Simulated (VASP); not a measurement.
# MgRh (Pm-3m) in VASP: notebook

The runs below take MgRh through relaxation of the atoms, with r2SCAN.

Everything below comes from runs of VASP 6.6.1. Logs are shortened: lines on timing, memory, paths and dates and some standing lists are left out, and cuts for length are marked.

## Step 1: The cell of the first run

It takes space group Pm-3m (No. 221, cubic). The conventional cell has a = 3.114 Å, b = 3.114 Å, c = 3.114 Å, α = 90.00°, β = 90.00°, γ = 90.00°. Within 3.6 Å of Mg (site symmetry m-3m) lie 8 Rh at 2.70 Å and 6 Mg at 3.11 Å. Rh (site symmetry m-3m) has 8 Mg at 2.70 Å and 6 Rh at 3.11 Å within 3.6 Å.

## Step 2: Relaxation of the atoms, r2SCAN

Input file POSCAR:

```
MgRh
1.0
    3.1138077700      0.0000000000      0.0000000000
    0.0000000000      3.1138077700      0.0000000000
    0.0000000000      0.0000000000      3.1138077700
Mg Rh
1 1
Direct
    0.0000000000      0.0000000000      0.0000000000
    0.5000000000      0.5000000000      0.5000000000
```

Input file INCAR.step1:

```
PREC = Accurate ; ENCUT = 520
ISMEAR = -1 ; SIGMA = 0.1
LREAL = F ; LASPH = T
NELM = 100 ; GGA = PE
ALGO = Normal ; EDIFF = 1E-4
LWAVE = T ; LCHARG = F
```

Input file INCAR.step2:

```
PREC = Accurate ; ENCUT = 520
EDIFF = 1E-6 ; ISMEAR = -1
SIGMA = 0.1 ; LREAL = F
LASPH = T ; NELM = 100
ALGO = Normal ; ISIF = 2
LWAVE = F ; LCHARG = F
METAGGA = R2SCAN ; LMIXTAU = T
IBRION = 2 ; NSW = 50
EDIFFG = -0.01 ; ISTART = 1
```

Input file KPOINTS:

```
regular mesh
0
Gamma
  11 11 11
```

Potentials or basis: VASP PAW PBE potentials, release 64 (Mg, Rh_pv).

On the command line:

```bash
$ cat potpaw_PBE.64/Mg/POTCAR potpaw_PBE.64/Rh_pv/POTCAR > POTCAR
$ cp INCAR.step1 INCAR
$ mpirun -np 1 vasp_std > vasp.out
$ cp INCAR.step2 INCAR
$ mpirun -np 1 vasp_std > vasp.out
```

OUTCAR:

```text
PREC = Accurate
   ENCUT = 520
   EDIFF = 1E-6
   ISMEAR = -1
   LREAL = F
   LASPH = T
   NELM = 100
   ISIF = 2
   METAGGA = R2SCAN
   IBRION = 2
   NSW = 50
   EDIFFG = -0.01
   ISTART = 1

 ion  position               nearest neighbor table
   1  0.000  0.000  0.000-   2 2.70   2 2.70   2 2.70   2 2.70   2 2.70   2 2.70   2 2.70   2 2.70

   2  0.500  0.500  0.500-   1 2.70   1 2.70   1 2.70   1 2.70   1 2.70   1 2.70   1 2.70   1 2.70

  LATTYP: Found a simple cubic cell.
 ALAT       =     3.1138077700

  Lattice vectors:

 A1 = (   3.1138077700,   0.0000000000,   0.0000000000)
 A2 = (   0.0000000000,   3.1138077700,   0.0000000000)
 A3 = (   0.0000000000,   0.0000000000,   3.1138077700)

Analysis of symmetry for initial positions (statically):
=====================================================================
 Subroutine PRICEL returns:
 Original cell was already a primitive cell.

 Routine SETGRP: Setting up the symmetry group for a
 simple cubic supercell.

 Subroutine GETGRP returns: Found 48 space group operations
 (whereof 48 operations were pure point group operations)
 out of a pool of 48 trial point group operations.

The static configuration has the point symmetry O_h .

Analysis of symmetry for dynamics (positions and initial velocities):
=====================================================================
 Subroutine PRICEL returns:
 Original cell was already a primitive cell.

 Routine SETGRP: Setting up the symmetry group for a
 simple cubic supercell.

 Subroutine GETGRP returns: Found 48 space group operations
 (whereof 48 operations were pure point group operations)
 out of a pool of 48 trial point group operations.

The dynamic configuration has the point symmetry O_h .

 Subroutine INISYM returns: Found 48 space group operations
 (whereof 48 operations are pure point group operations),
 and found     1 'primitive' translations

----------------------------------------------------------------------------------------

                                     Primitive cell

  volume of cell :      30.1909

  direct lattice vectors                    reciprocal lattice vectors
     3.113807770  0.000000000  0.000000000     0.321150204  0.000000000  0.000000000
     0.000000000  3.113807770  0.000000000     0.000000000  0.321150204  0.000000000
     0.000000000  0.000000000  3.113807770     0.000000000  0.000000000  0.321150204

  length of vectors
     3.113807770  3.113807770  3.113807770     0.321150204  0.321150204  0.321150204

  position of ions in fractional coordinates (direct lattice)
     0.000000000  0.000000000  0.000000000
     0.500000000  0.500000000  0.500000000

  ion indices of the primitive-cell ions
   primitive index   ion index
                 1           1
                 2           2

----------------------------------------------------------------------------------------

 KPOINTS: regular mesh

Automatic generation of k-mesh.
 Grid dimensions read from file:
 generate k-points for:   11   11   11

 Generating k-lattice:

  Cartesian coordinates                     Fractional coordinates (reciprocal lattice)
     0.029195473  0.000000000  0.000000000     0.090909091  0.000000000  0.000000000
     0.000000000  0.029195473  0.000000000     0.000000000  0.090909091  0.000000000
     0.000000000  0.000000000  0.029195473     0.000000000  0.000000000  0.090909091

  Length of vectors
     0.029195473  0.029195473  0.029195473

  Shift w.r.t. Gamma in fractional coordinates (k-lattice)
     0.000000000  0.000000000  0.000000000

 Subroutine IBZKPT returns following result:
 ===========================================

 Found     56 irreducible k-points:

 Following reciprocal coordinates:
            Coordinates               Weight
  0.000000  0.000000  0.000000      1.000000
  0.090909  0.000000  0.000000      6.000000
  0.181818  0.000000  0.000000      6.000000
  0.272727  0.000000  0.000000      6.000000
  0.363636  0.000000  0.000000      6.000000
  0.454545  0.000000  0.000000      6.000000
[... 16 lines left out ...]
  0.181818  0.090909  0.090909     24.000000
  0.272727  0.090909  0.090909     24.000000
 [... further k-points ...]
   k-points           NKPTS =     56   k-points in BZ     NKDIM =     56   number of bands    NBANDS=     12
   number of dos      NEDOS =    301   number of ions     NIONS =      2
   total plane-waves  NPLWV =  13824
   dimension x,y,z NGX =    24 NGY =   24 NGZ =   24
   dimension x,y,z NGXF=    48 NGYF=   48 NGZF=   48
   ions per type =               1   1
   NGX,Y,Z   is equivalent  to a cutoff of  12.81, 12.81, 12.81 a.u.
   NGXF,Y,Z  is equivalent  to a cutoff of  25.63, 25.63, 25.63 a.u.
 SYSTEM =  unknown system
   PREC   = accura    normal or accurate (medium, high low for compatibility)
   ISTART =      1    job   : 0-new  1-cont  2-samecut
   ICHARG =      0    charge: 1-file 2-atom 10-const
   ISPIN  =      1    spin polarized calculation?
   LNONCOLLINEAR =      F non collinear calculations
   LSORBIT =      F    spin-orbit coupling
   LASPH  =      T    aspherical Exc in radial PAW
   ENCUT  =  520.0 eV  38.22 Ry    6.18 a.u.   5.79  5.79  5.79*2*pi/ulx,y,z
   NELM   =    100;   NELMIN=  2; NELMDL=  0     # of ELM steps
   EDIFF  = 0.1E-05   stopping-criterion for ELM
   LREAL  =      F    real-space projection
   EDIFFG = -.1E-01   stopping-criterion for IOM
   NSW    =     50    number of steps for IOM
   IBRION =      2    ionic relax: 0-MD 1-quasi-New 2-CG
   NFREE  =      1    steps in history (QN), initial steepest desc. (CG)
   ISIF   =      2    stress and relaxation
   ISYM   =      2    0-nonsym 1-usesym 2-fastsym
   POTIM  = 0.5000    time-step for ionic-motion
   TEBEG  =    0.0;   TEEND  =   0.0 temperature during run
   PSTRESS=    0.0 pullay stress
   NELECT =      17.0000    total number of electrons
   NUPDOWN=      -1.0000    fix difference up-down
   EMIN   =  10.00;   EMAX   =-10.00  energy-range for DOS
   EFERMI =   0.00;   METHOD = LEGACY
   ISMEAR =    -1;   SIGMA  =   0.10  broadening in eV -4-tet -1-fermi 0-gaus
   EFERMI_NEDOS =   21; number of points for ismear=-14 and -15
   IALGO  =     38    algorithm
   IMIX   =      4    mixing-type and parameters
     AMIX     =   0.40;   BMIX     =  1.00
     AMIX_MAG =   1.60;   BMIX_MAG =  1.00
  volume/ion in A,a.u.               =      15.10       101.87
  Fermi-wavevector in a.u.,A,eV,Ry     =   1.351863  2.554651 24.865103  1.827534
  Thomas-Fermi vector in A             =   2.479249
   LORBIT       =      0    0 simple, 1 ext, 2 COOP (PROOUT), +10 PAW based schemes
   METAGGA = R2SCAN    functional components
   LHFCALC =     F    Hartree Fock is set to
   AEXX    =    0.0000 exact exchange contribution
   IVDW    =     0    specifies the selected vdW correction
   LEPSILON=     F    determine dielectric tensor
   LRPA    =     F    only Hartree local field effects (RPA)
 conjugate gradient relaxation of ions
 non-spin polarized calculation
  energy-cutoff  :      520.00
  volume of cell :       30.19
 maximum number of plane-waves:       831
 NGX is ok and might be reduce to    24
   NGX = 11   NGY = 11   NGZ = 11

 number of electron      17.0000007 magnetization

 Free energy of the ion-electron system (eV)
  ---------------------------------------------------
  ext. energy  EPLUGINS =         0.00000000
  ---------------------------------------------------
  free energy    TOTEN  =       -29.26212565 eV

  energy without entropy =      -29.22269580  energy(sigma->0) =      -29.24241073

 E-fermi :   6.4644     XC(G=0): -12.4802

 val. band max:        6.4493029292   @ k =   0.3636   0.3636   0.1818
 cond. band min:       6.5553328969   @ k =   0.4545   0.2727   0.0909
 fundamental gap:      0.1060299677
 Fermi energy:         6.4643576443

 k-point     1 :       0.0000    0.0000    0.0000
  band No.  band energies     occupation
      1     -40.1125      2.00000
      2     -40.1125      2.00000
      3     -40.1125      2.00000
      4      -0.7923      2.00000
      5       3.5181      2.00000
      6       3.5181      2.00000
      7       6.1744      1.89565
      8       6.1744      1.89565
      9       6.1744      1.89565
     10      15.2485      0.00000
     11      15.2485      0.00000
     12      15.2485      0.00000

 k-point     2 :       0.0909    0.0000    0.0000
  band No.  band energies     occupation
      1     -40.1202      2.00000
      2     -40.1119      2.00000
      3     -40.1119      2.00000
      4      -0.6403      2.00000
      5       3.5567      2.00000
      6       3.5859      2.00000
      7       6.0756      1.95983
      8       6.0756      1.95983
      9       6.1852      1.88442
     10      14.1587      0.00000
     11      15.4696      0.00000
     12      15.4696      0.00000

 k-point     3 :       0.1818    0.0000    0.0000
  band No.  band energies     occupation
      1     -40.1410      2.00000
      2     -40.1102      2.00000
      3     -40.1102      2.00000
      4      -0.1984      2.00000
      5       3.6629      2.00000
      6       3.7627      2.00000
      7       5.8259      1.99663
      8       5.8259      1.99663
      9       6.2144      1.84820
     10      12.3173      0.00000
     11      16.0780      0.00000
     12      16.0780      0.00000

 k-point     4 :       0.2727    0.0000    0.0000
  band No.  band energies     occupation
      1     -40.1682      2.00000
      2     -40.1081      2.00000
      3     -40.1081      2.00000
      4       0.4866      2.00000
      5       3.8082      2.00000
      6       3.9630      2.00000
      7       5.5269      1.99983
      8       5.5269      1.99983
      9       6.2530      1.78436
     10      10.5537      0.00000
     11      16.9444      0.00000
     12      16.9444      0.00000

 k-point     5 :       0.3636    0.0000    0.0000
  band No.  band energies     occupation
      1     -40.1931      2.00000
      2     -40.1061      2.00000
      3     -40.1061      2.00000
      4       1.3138      2.00000
      5       3.9485      2.00000
      6       4.0379      2.00000
      7       5.2747      1.99999
      8       5.2747      1.99999
      9       6.2889      1.70515
     10       9.1514      0.00000
     11      16.4769      0.00000
     12      17.9010      0.00000
[... 228 lines left out ...]
      1     -40.1974      2.00000
      2     -40.1972      2.00000
      3     -40.0971      2.00000
      4       2.5147      2.00000
      5       3.8523      2.00000
      6       5.2847      1.99998
      7       5.2891      1.99998
      8       6.5838      0.46510
      9       6.8822      0.03018
     10       7.8408      0.00000
     11      11.4986      0.00000
     12      14.3149      0.00000

 k-point    22 :       0.0909    0.0909    0.0909
  band No.  band energies     occupation
      1     -40.1195      2.00000
      2     -40.1187      2.00000
      3     -40.1187      2.00000
      4      -0.3394      2.00000
      5       3.6802      2.00000
      6       3.6802      2.00000
      7       5.9626      1.98684
      8       5.9924      1.98232
      9       5.9924      1.98232
     10      14.3431      0.00000
     11      14.3431      0.00000
     12      14.9619      0.00000

 k-point    23 :       0.1818    0.0909    0.0909
  band No.  band energies     occupation
      1     -40.1397      2.00000
      2     -40.1175      2.00000
      3     -40.1171      2.00000
      4       0.0951      2.00000
      5       3.7837      2.00000
      6       3.8662      2.00000
      7       5.7225      1.99880
      8       5.7236      1.99879
      9       6.0151      1.97786
     10      12.6122      0.00000
     11      14.8272      0.00000
     12      15.3744      0.00000

 k-point    24 :       0.2727    0.0909    0.0909
  band No.  band energies     occupation
      1     -40.1667      2.00000
      2     -40.1153      2.00000
      3     -40.1149      2.00000
      4       0.7662      2.00000
      5       3.9287      2.00000
      6       4.0451      2.00000
      7       5.3991      1.99995
      8       5.4865      1.99989
      9       6.0552      1.96712
     10      10.8309      0.00000
     11      15.4230      0.00000
     12      16.1351      0.00000

 [... further k-points ...]

------------------------ aborting loop because EDIFF is reached ----------------------------------------

  FORCE on cell =-STRESS in cart. coord.  units (eV):
  Direction    XX          YY          ZZ          XY          YZ          ZX
  --------------------------------------------------------------------------------------
  -------------------------------------------------------------------------------------
  Total       -0.5303313     -0.5303313     -0.5303313      0.0000000      0.0000000     -0.0000000
  in kB      -28.1437800    -28.1437800    -28.1437800      0.0000000      0.0000000     -0.0000000
  external PRESSURE =     -28.1437800 kB  Pullay stress =       0.0000000 kB

 VOLUME and BASIS-vectors are now :
 -----------------------------------------------------------------------------
  energy-cutoff  :      520.00
  volume of cell :       30.19
      direct lattice vectors                 reciprocal lattice vectors
     3.113807770  0.000000000  0.000000000     0.321150204  0.000000000  0.000000000
     0.000000000  3.113807770  0.000000000     0.000000000  0.321150204  0.000000000
     0.000000000  0.000000000  3.113807770     0.000000000  0.000000000  0.321150204

 POSITION                                       TOTAL-FORCE (eV/Angst)
 -----------------------------------------------------------------------------------
      0.00000      0.00000      0.00000         0.000000      0.000000      0.000000
      1.55690      1.55690      1.55690         0.000000      0.000000      0.000000
 -----------------------------------------------------------------------------------
    total drift:                                0.000000     -0.000000     -0.000000

  FREE ENERGIE OF THE ION-ELECTRON SYSTEM (eV)
  ---------------------------------------------------
  free  energy   TOTEN  =       -29.2621256504 eV

  energy  without entropy=      -29.2226958022  energy(sigma->0) =      -29.24241073

 reached required accuracy - stopping structural energy minimisation
```

Run time: 22 s. Hardware: 1 thread of Intel Xeon 8481C, shared host; peak memory 0.16 GiB.

What came out:

| Quantity | Value |
| --- | --- |
| Free energy | -29.2621 eV |
| Pressure after relaxing | -2.8 GPa |
| Band gap on the k mesh | zero (an odd number of electrons rules out a gap without spin polarisation) |

Final structure:
```yaml
crystal:
  lattice:
    - [3.11381, 0.00000, 0.00000]
    - [0.00000, 3.11381, 0.00000]
    - [0.00000, 0.00000, 3.11381]
  atoms:
    - { symbol: Mg, position: [0.00000, 0.00000, 0.00000] }
    - { symbol: Rh, position: [0.50000, 0.50000, 0.50000] }
```

Caveat: the relaxation stopped at its first step, so nothing moved; the PAW data sets were made with another functional, which shifts forces and pressure a little.

(Part 1 of 2 ends here.)

The gap in the log of VASP goes by the Fermi energy; the results here count the filled bands.